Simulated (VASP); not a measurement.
# A vacancy on the La site in a supercell of Lanthanum, part 2 of 4

Aim: the formation energy and local structure of a vacancy on the La site in Lanthanum. The start is a cell from a database of measured crystal structures.

VASP 6.6.1; PBE; plane waves and PAW (La).

So far. Step 2 (The host at zero pressure): The run ended after 5 ionic steps, 0.003 eV below its first step, once forces and stress met EDIFFG = -0.02.

### Step 3. The perfect supercell

System of this step: Lanthanum. The structure is hexagonal, space group P6_3/mmc (No. 194). Conventional cell: a = 3.746 Å, b = 3.746 Å, c = 12.164 Å, α = 90.00°, β = 90.00°, γ = 120.00°. La has 12 La at 3.73 to 3.75 Å nearest. La has 12 La at 3.73 to 3.75 Å nearest.

The same cell, mesh and cutoff without the defect give the energy to subtract and, in a gapped host, the band edges to count from, so that most errors cancel.

INCAR

```
SYSTEM = La
PREC = Normal
ENCUT = 300
EDIFF = 1E-05
NELM = 120
ISMEAR = 1
SIGMA = 0.2
LREAL = Auto
ALGO = Fast
GGA = PE
NBANDS = 232
LASPH = .TRUE.
LORBIT = 11
LWAVE = .FALSE.
LCHARG = .FALSE.
KPAR = 4
```

POSCAR

```
La
1.0
   11.2371010728      0.0000000000      0.0000000000
   -5.6185505364      9.7316149938      0.0000000000
    0.0000000000      0.0000000000     12.1639394592
La
36
Direct
    0.2222222222      0.1111111111      0.2500000000
    0.2222222222      0.4444444444      0.2500000000
    0.2222222222      0.7777777778      0.2500000000
    0.5555555556      0.1111111111      0.2500000000
    0.5555555556      0.4444444444      0.2500000000
    0.5555555556      0.7777777778      0.2500000000
    0.8888888889      0.1111111111      0.2500000000
    0.8888888889      0.4444444444      0.2500000000
    0.8888888889      0.7777777778      0.2500000000
    0.1111111111      0.2222222222      0.7500000000
    0.1111111111      0.5555555556      0.7500000000
    0.1111111111      0.8888888889      0.7500000000
    0.4444444444      0.2222222222      0.7500000000
    0.4444444444      0.5555555556      0.7500000000
    0.4444444444      0.8888888889      0.7500000000
    0.7777777778      0.2222222222      0.7500000000
    0.7777777778      0.5555555556      0.7500000000
    0.7777777778      0.8888888889      0.7500000000
    0.0000000000      0.0000000000      0.5000000000
    0.0000000000      0.3333333333      0.5000000000
    0.0000000000      0.6666666667      0.5000000000
    0.3333333333      0.0000000000      0.5000000000
    0.3333333333      0.3333333333      0.5000000000
    0.3333333333      0.6666666667      0.5000000000
    0.6666666667      0.0000000000      0.5000000000
    0.6666666667      0.3333333333      0.5000000000
    0.6666666667      0.6666666667      0.5000000000
    0.0000000000      0.0000000000      0.0000000000
    0.0000000000      0.3333333333      0.0000000000
    0.0000000000      0.6666666667      0.0000000000
    0.3333333333      0.0000000000      0.0000000000
    0.3333333333      0.3333333333      0.0000000000
    0.3333333333      0.6666666667      0.0000000000
    0.6666666667      0.0000000000      0.0000000000
    0.6666666667      0.3333333333      0.0000000000
    0.6666666667      0.6666666667      0.0000000000
```

KPOINTS

```
Automatic mesh
0
Gamma
4 4 3
0 0 0
```

The projector-augmented-wave data sets are La (PBE family, release 64).

Launch:

```bash
> mpirun -np 4 vasp_std
```

Output:

```text
[banner, memory and clock lines left out]
running    4 mpi-ranks, on    1 nodes
 distrk:  each k-point on    1 cores,    4 groups
 distr:  one band on    1 cores,    1 groups

 POSCAR found type information on POSCAR La
 POSCAR found :  1 types and      36 ions
 LDA part: xc-table for (Slater+PW92), standard interpolation
 POSCAR, INCAR and KPOINTS ok, starting setup
 FFT: planning ... GRIDC
 FFT: planning ... GRID_SOFT
 FFT: planning ... GRID
 WAVECAR not read
 entering main loop
       N       E                     dE             d eps       ncg     rms          rms(c)
DAV:   1     0.530395234435E+04    0.53040E+04   -0.88464E+04  3784   0.146E+03
DAV:   2     0.143135493229E+04   -0.38726E+04   -0.37739E+04  5312   0.497E+02
DAV:   3     0.126289333699E+03   -0.13051E+04   -0.12876E+04  5888   0.324E+02
DAV:   4    -0.115724904479E+03   -0.24201E+03   -0.23408E+03  7248   0.141E+02
DAV:   5    -0.161422156995E+03   -0.45697E+02   -0.43015E+02  7424   0.599E+01    0.179E+01
RMM:   6    -0.165352953319E+03   -0.39308E+01   -0.36359E+01  5088   0.295E+01    0.106E+01
RMM:   7    -0.170129023653E+03   -0.47761E+01   -0.46845E+01  6448   0.106E+01    0.157E+00
RMM:   8    -0.172772365652E+03   -0.26433E+01   -0.25657E+01  7421   0.571E+00    0.244E+00
RMM:   9    -0.173824108269E+03   -0.10517E+01   -0.10151E+01  7424   0.391E+00    0.298E+00
RMM:  10    -0.174348225856E+03   -0.52412E+00   -0.49933E+00  7424   0.286E+00    0.321E+00
RMM:  11    -0.174662250664E+03   -0.31402E+00   -0.36676E+00  7424   0.222E+00    0.533E+00
RMM:  12    -0.174698417386E+03   -0.36167E-01   -0.22183E+00  7296   0.196E+00    0.782E+00
RMM:  13    -0.174126990609E+03    0.57143E+00   -0.18935E+00  6847   0.192E+00    0.918E+00
RMM:  14    -0.174711527074E+03   -0.58454E+00   -0.14198E+00  7054   0.159E+00    0.819E+00
RMM:  15    -0.174811795521E+03   -0.10027E+00   -0.10958E+00  7410   0.922E-01    0.839E+00
RMM:  16    -0.174896716808E+03   -0.84921E-01   -0.81443E-01  7418   0.789E-01    0.841E+00
RMM:  17    -0.175156035776E+03   -0.25932E+00   -0.76980E-01  7232   0.868E-01    0.836E+00
RMM:  18    -0.175241911271E+03   -0.85875E-01   -0.56594E-01  7422   0.664E-01    0.842E+00
RMM:  19    -0.175042282987E+03    0.19963E+00   -0.48395E-01  7202   0.730E-01    0.874E+00
RMM:  20    -0.175096493489E+03   -0.54211E-01   -0.37734E-01  7340   0.503E-01    0.866E+00
RMM:  21    -0.175152889373E+03   -0.56396E-01   -0.33350E-01  7225   0.518E-01    0.845E+00
RMM:  22    -0.175404282035E+03   -0.25139E+00   -0.32111E-01  7137   0.687E-01    0.811E+00
RMM:  23    -0.175517523704E+03   -0.11324E+00   -0.26463E-01  7392   0.504E-01    0.805E+00
RMM:  24    -0.175509830944E+03    0.76928E-02   -0.20849E-01  6789   0.473E-01    0.794E+00
RMM:  25    -0.175664260170E+03   -0.15443E+00   -0.21951E-01  7007   0.540E-01    0.786E+00
RMM:  26    -0.175663041952E+03    0.12182E-02   -0.13876E-01  7244   0.331E-01    0.794E+00
RMM:  27    -0.175632664887E+03    0.30377E-01   -0.12339E-01  6919   0.296E-01    0.803E+00
RMM:  28    -0.175645433203E+03   -0.12768E-01   -0.99078E-02  6735   0.360E-01    0.799E+00
RMM:  29    -0.175663612618E+03   -0.18179E-01   -0.12612E-01  7265   0.553E-01    0.792E+00
RMM:  30    -0.175667510798E+03   -0.38982E-02   -0.72478E-02  7002   0.223E-01    0.795E+00
[...]
RMM:  45    -0.175694558749E+03    0.42761E-02   -0.12551E-02  6503   0.144E-01    0.212E+00
RMM:  46    -0.175694852245E+03   -0.29350E-03   -0.54741E-03  5488   0.714E-02    0.209E+00
RMM:  47    -0.175694665315E+03    0.18693E-03   -0.69525E-03  5604   0.759E-02    0.204E+00
RMM:  48    -0.175693113860E+03    0.15515E-02   -0.50978E-03  6367   0.145E-01    0.159E+00
RMM:  49    -0.175694755565E+03   -0.16417E-02   -0.57571E-03  6148   0.101E-01    0.146E+00
RMM:  50    -0.175694740342E+03    0.15223E-04   -0.25456E-03  5043   0.671E-02    0.141E+00
RMM:  51    -0.175696796178E+03   -0.20558E-02   -0.26150E-02  7390   0.413E-01    0.530E-01
RMM:  52    -0.175698836872E+03   -0.20407E-02   -0.56923E-03  6233   0.143E-01    0.384E-01
RMM:  53    -0.175701335550E+03   -0.24987E-02   -0.96870E-03  6862   0.191E-01    0.240E-01
RMM:  54    -0.175702085686E+03   -0.75014E-03   -0.30984E-03  6395   0.110E-01    0.219E-01
RMM:  55    -0.175702674909E+03   -0.58922E-03   -0.28826E-03  6206   0.738E-02    0.219E-01
RMM:  56    -0.175702465116E+03    0.20979E-03   -0.42824E-03  6671   0.134E-01    0.310E-01
WARNING in EDDRMM: call to ZHEGV failed, returncode =   6  3    205
RMM:  57    -0.175703023128E+03   -0.55801E-03   -0.15422E-03  5648   0.580E-02    0.264E-01
RMM:  58    -0.175703177314E+03   -0.15419E-03   -0.12594E-03  4339   0.481E-02    0.256E-01
RMM:  59    -0.175703234068E+03   -0.56753E-04   -0.90200E-04  3942   0.362E-02    0.264E-01
RMM:  60    -0.175703605015E+03   -0.37095E-03   -0.96162E-04  5810   0.645E-02    0.194E-01
RMM:  61    -0.175703962224E+03   -0.35721E-03   -0.19800E-03  7196   0.117E-01    0.987E-02
RMM:  62    -0.175704052947E+03   -0.90723E-04   -0.53578E-04  4731   0.362E-02    0.786E-02
RMM:  63    -0.175704118058E+03   -0.65111E-04   -0.48989E-04  4048   0.349E-02    0.739E-02
RMM:  64    -0.175704169600E+03   -0.51542E-04   -0.31380E-04  3756   0.308E-02    0.783E-02
RMM:  65    -0.175704236543E+03   -0.66943E-04   -0.30162E-04  3849   0.324E-02    0.745E-02
RMM:  66    -0.175704303267E+03   -0.66724E-04   -0.52284E-04  4848   0.493E-02    0.335E-02
RMM:  67    -0.175704321679E+03   -0.18412E-04   -0.26444E-04  4153   0.384E-02    0.230E-02
RMM:  68    -0.175704342167E+03   -0.20488E-04   -0.23819E-04  3744   0.343E-02    0.149E-02
RMM:  69    -0.175704357137E+03   -0.14970E-04   -0.16200E-04  3500   0.389E-02    0.710E-03
RMM:  70    -0.175704372862E+03   -0.15725E-04   -0.15847E-04  3332   0.312E-02    0.639E-03
RMM:  71    -0.175704382194E+03   -0.93320E-05   -0.11065E-04  3187   0.327E-02    0.388E-03
RMM:  72    -0.175704392340E+03   -0.10147E-04   -0.10365E-04  3085   0.272E-02    0.414E-03
RMM:  73    -0.175704398787E+03   -0.64467E-05   -0.68084E-05  3025   0.284E-02
   1 F= -.17570440E+03 E0= -.17572876E+03  d E =0.730864E-01
```

Wall time 16 min (4 MPI ranks of Intel Xeon Platinum 8488C (Sapphire Rapids), shared host); peak memory 3.5 GiB.

Parts of OUTCAR (step 3):

```text
  LATTYP: Found a hexagonal cell.
 ALAT       =    11.2371010728
 C/A-ratio  =     1.0824802038

 Found      8 irreducible k-points:

   k-points           NKPTS =      8   k-points in BZ     NKDIM =      8   number of bands    NBANDS=    232

   dimension x,y,z NGX =    48 NGY =   48 NGZ =   54
   dimension x,y,z NGXF=    96 NGYF=   96 NGZF=  108

   ENCUT  =  300.0 eV  22.05 Ry    4.70 a.u.  15.87 15.87 17.18*2*pi/ulx,y,z

   NELECT =     396.0000    total number of electrons

 E-fermi :   7.9333

 k-point     1 :       0.0000    0.0000    0.0000
  band No.  band energies     occupation
    ...
    192       7.4641      2.00449
    193       7.4641      2.00449
    194       7.4641      2.00449
    195       7.9669      0.71952
    196       7.9669      0.71946
    197       8.0034      0.44505
    198       8.0034      0.44505
    199       8.0034      0.44505
    200       8.0034      0.44504
    201       8.0034      0.44504
    ...

 k-point     2 :       0.2500    0.0000    0.0000
  band No.  band energies     occupation
    ...
    197       7.7909      1.92794
    198       7.7967      1.90766
    199       7.7967      1.90765
    200       7.9833      0.59101
    201       7.9833      0.59093
    202       8.0590      0.13524
    203       8.0590      0.13505
    204       8.0788      0.06155
    205       8.0789      0.06146
    206       8.1109     -0.01861
    ...

  Total        1.3373150      1.3373150     -2.4907075      0.0000000      0.0000000      0.0000000
  in kB        1.6107600      1.6107600     -2.9999903      0.0000000      0.0000000      0.0000000
  external PRESSURE =       0.0738432 kB  Pullay stress =       0.0000000 kB

  energy-cutoff  :      300.00
  volume of cell :     1330.19
      direct lattice vectors                 reciprocal lattice vectors
    11.237101073  0.000000000  0.000000000     0.088990923  0.051378934  0.000000000
    -5.618550536  9.731614994  0.000000000     0.000000000  0.102757867  0.000000000
     0.000000000  0.000000000 12.163939459     0.000000000  0.000000000  0.082210209

 POSITION                                       TOTAL-FORCE (eV/Angst)
 -----------------------------------------------------------------------------------
      1.87285      1.08129      3.04098         0.000000      0.000000     -0.000000
      0.00000      4.32516      3.04098         0.000000     -0.000000     -0.000000
     -1.87285      7.56903      3.04098         0.000000     -0.000000     -0.000000
      5.61855      1.08129      3.04098         0.000000     -0.000000     -0.000000
      3.74570      4.32516      3.04098         0.000000      0.000000     -0.000000
      1.87285      7.56903      3.04098         0.000000     -0.000000     -0.000000
      9.36425      1.08129      3.04098         0.000000     -0.000000     -0.000000
      7.49140      4.32516      3.04098         0.000000      0.000000     -0.000000
      5.61855      7.56903      3.04098         0.000000     -0.000000     -0.000000
      0.00000      2.16258      9.12295        -0.000000      0.000000     -0.000000
     -1.87285      5.40645      9.12295        -0.000000      0.000000     -0.000000
     -3.74570      8.65032      9.12295        -0.000000     -0.000000     -0.000000
      3.74570      2.16258      9.12295        -0.000000      0.000000     -0.000000
      1.87285      5.40645      9.12295        -0.000000      0.000000     -0.000000
     -0.00000      8.65032      9.12295        -0.000000     -0.000000     -0.000000
      7.49140      2.16258      9.12295        -0.000000      0.000000     -0.000000
      5.61855      5.40645      9.12295        -0.000000      0.000000     -0.000000
      3.74570      8.65032      9.12295        -0.000000      0.000000     -0.000000
      0.00000      0.00000      6.08197         0.000000     -0.000000     -0.000000
     -1.87285      3.24387      6.08197         0.000000     -0.000000     -0.000000
     -3.74570      6.48774      6.08197         0.000000     -0.000000      0.000000
      3.74570      0.00000      6.08197         0.000000      0.000000      0.000000
      1.87285      3.24387      6.08197         0.000000     -0.000000      0.000000
     -0.00000      6.48774      6.08197         0.000000     -0.000000      0.000000
      7.49140      0.00000      6.08197         0.000000      0.000000     -0.000000
      5.61855      3.24387      6.08197         0.000000     -0.000000      0.000000
      3.74570      6.48774      6.08197         0.000000     -0.000000      0.000000
      0.00000      0.00000      0.00000         0.000000     -0.000000     -0.000000
     -1.87285      3.24387      0.00000         0.000000      0.000000      0.000000
     -3.74570      6.48774      0.00000         0.000000     -0.000000      0.000000
      3.74570      0.00000      0.00000         0.000000     -0.000000     -0.000000
      1.87285      3.24387      0.00000         0.000000     -0.000000      0.000000
     -0.00000      6.48774      0.00000         0.000000     -0.000000     -0.000000
      7.49140      0.00000      0.00000         0.000000     -0.000000      0.000000
      5.61855      3.24387      0.00000         0.000000     -0.000000      0.000000
      3.74570      6.48774      0.00000         0.000000     -0.000000      0.000000
 -----------------------------------------------------------------------------------
    total drift:                               -0.000000      0.000000     -0.000000

  FREE ENERGIE OF THE ION-ELECTRON SYSTEM (eV)
  ---------------------------------------------------
  free  energy   TOTEN  =      -175.7043987871 eV

  energy  without entropy=     -175.7774852278  energy(sigma->0) =     -175.72876093

 total charge
# of ion       s       p       d       f       tot
--------------------------------------------------
    1        2.071   5.558   0.889   0.079   8.596
    2        2.071   5.558   0.889   0.079   8.596
    3        2.071   5.558   0.889   0.079   8.596
    4        2.071   5.558   0.889   0.079   8.596
    5        2.071   5.558   0.889   0.079   8.596
    6        2.071   5.558   0.889   0.079   8.596
    7        2.071   5.558   0.889   0.079   8.596
    8        2.071   5.558   0.889   0.079   8.596
    9        2.071   5.558   0.889   0.079   8.596
   10        2.071   5.558   0.889   0.079   8.596
   11        2.071   5.558   0.889   0.079   8.596
   12        2.071   5.558   0.889   0.079   8.596
   13        2.071   5.558   0.889   0.079   8.596
   14        2.071   5.558   0.889   0.079   8.596
   15        2.071   5.558   0.889   0.079   8.596
   16        2.071   5.558   0.889   0.079   8.596
   17        2.071   5.558   0.889   0.079   8.596
   18        2.071   5.558   0.889   0.079   8.596
   19        2.070   5.551   0.895   0.087   8.603
   20        2.070   5.551   0.895   0.087   8.603
   21        2.070   5.551   0.895   0.087   8.603
   22        2.070   5.551   0.895   0.087   8.603
   23        2.070   5.551   0.895   0.087   8.603
   24        2.070   5.551   0.895   0.087   8.603
   25        2.070   5.551   0.895   0.087   8.603
   26        2.070   5.551   0.895   0.087   8.603
   27        2.070   5.551   0.895   0.087   8.603
   28        2.070   5.551   0.895   0.087   8.603
   29        2.070   5.551   0.895   0.087   8.603
   30        2.070   5.551   0.895   0.087   8.603
   31        2.070   5.551   0.895   0.087   8.603
   32        2.070   5.551   0.895   0.087   8.603
   33        2.070   5.551   0.895   0.087   8.603
   34        2.070   5.551   0.895   0.087   8.603
   35        2.070   5.551   0.895   0.087   8.603
   36        2.070   5.551   0.895   0.087   8.603
--------------------------------------------------
tot         74.528 199.950  32.109   2.997 309.585

[... 2 parts as in an earlier step ...]

[... 7 further parts left out ...]
```

This step gave:

| Quantity | Value |
| --- | --- |
| electronic cycles | 73 |
| electrons | 396 |
| free energy (TOTEN) | -175.7044 eV |
| energy at zero smearing | -175.7288 eV |
| Fermi energy | 7.933 eV |

The host is treated as a metal, as its relaxation found a gap under 0.3 eV or none, and only the neutral defect is run.

[end of part 2 of 4]

[Lines on the potential files, build, host, timing and source positions are cut from VASP's logs without a mark.]

[Logs are printed without paths, hosts, clocks, repeated set-up lines and the standing remarks that a program may print on its own settings, such as how far it seeks lower states.]

[Hosts, paths, dates, database ids (printed as entryN), source tags and the programs' standing remarks are cut or masked in the printed files.]

[In band tables of VASP the shares of atoms and orbitals are scaled to a sum of 1 inside the atoms' spheres.]

[Runs that stopped without an error message from VASP are left out.]
